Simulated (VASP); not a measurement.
Consider the following.

```cif
data_Hg4S4
_chemical_formula_sum 'Hg4 S4'
_space_group_name_H-M_alt 'F-43m'
_space_group_IT_number 216
_space_group_name_Hall 'F -4 2 3'
_cell_length_a 5.93898
_cell_length_b 5.93898
_cell_length_c 5.93898
_cell_angle_alpha 90.000
_cell_angle_beta 90.000
_cell_angle_gamma 90.000
loop_
_atom_site_label
_atom_site_type_symbol
_atom_site_symmetry_multiplicity
_atom_site_Wyckoff_symbol
_atom_site_fract_x
_atom_site_fract_y
_atom_site_fract_z
_atom_site_occupancy
Hg1 Hg 4 a 0.00000 0.00000 0.00000 1
S1 S 4 d 0.75000 0.75000 0.75000 1
```
(The calculation used a cell of 2 atoms; values per cell refer to that cell.)

These are r2SCAN meta-GGA, VASP's PBE PAW potentials (set 64) (plane waves; VASP) values and carry that method's errors. Numerical set-up: 520 eV cut-off, 11×11×11 Γ-centred mesh, first-order Methfessel-Paxton smearing of 0.10 eV, potentials Hg S.

Problem. Give the energy at these volumes per atom, relative to the lowest: 24.59, 25.38, 26.16, 26.95, 27.73 Å³.

Solution. 19.8, 4.8, 0.0, 3.8, 14.8 meV/atom. A third-order Birch-Murnaghan fit gives B0 = 58.2 GPa and B0′ = 4.8.

Measured: a 5.841 Å at 295 K (computed value off by +1.7 %), as given by Cardona et al., (2009), arXiv:0908.2634. The calculation is for a static lattice, while the measured a holds thermal and zero-point effects, which are part of the difference.

The compound is HgS in the zinc blende structure, metacinnabar; cinnabar is the stable form. It was relaxed first.
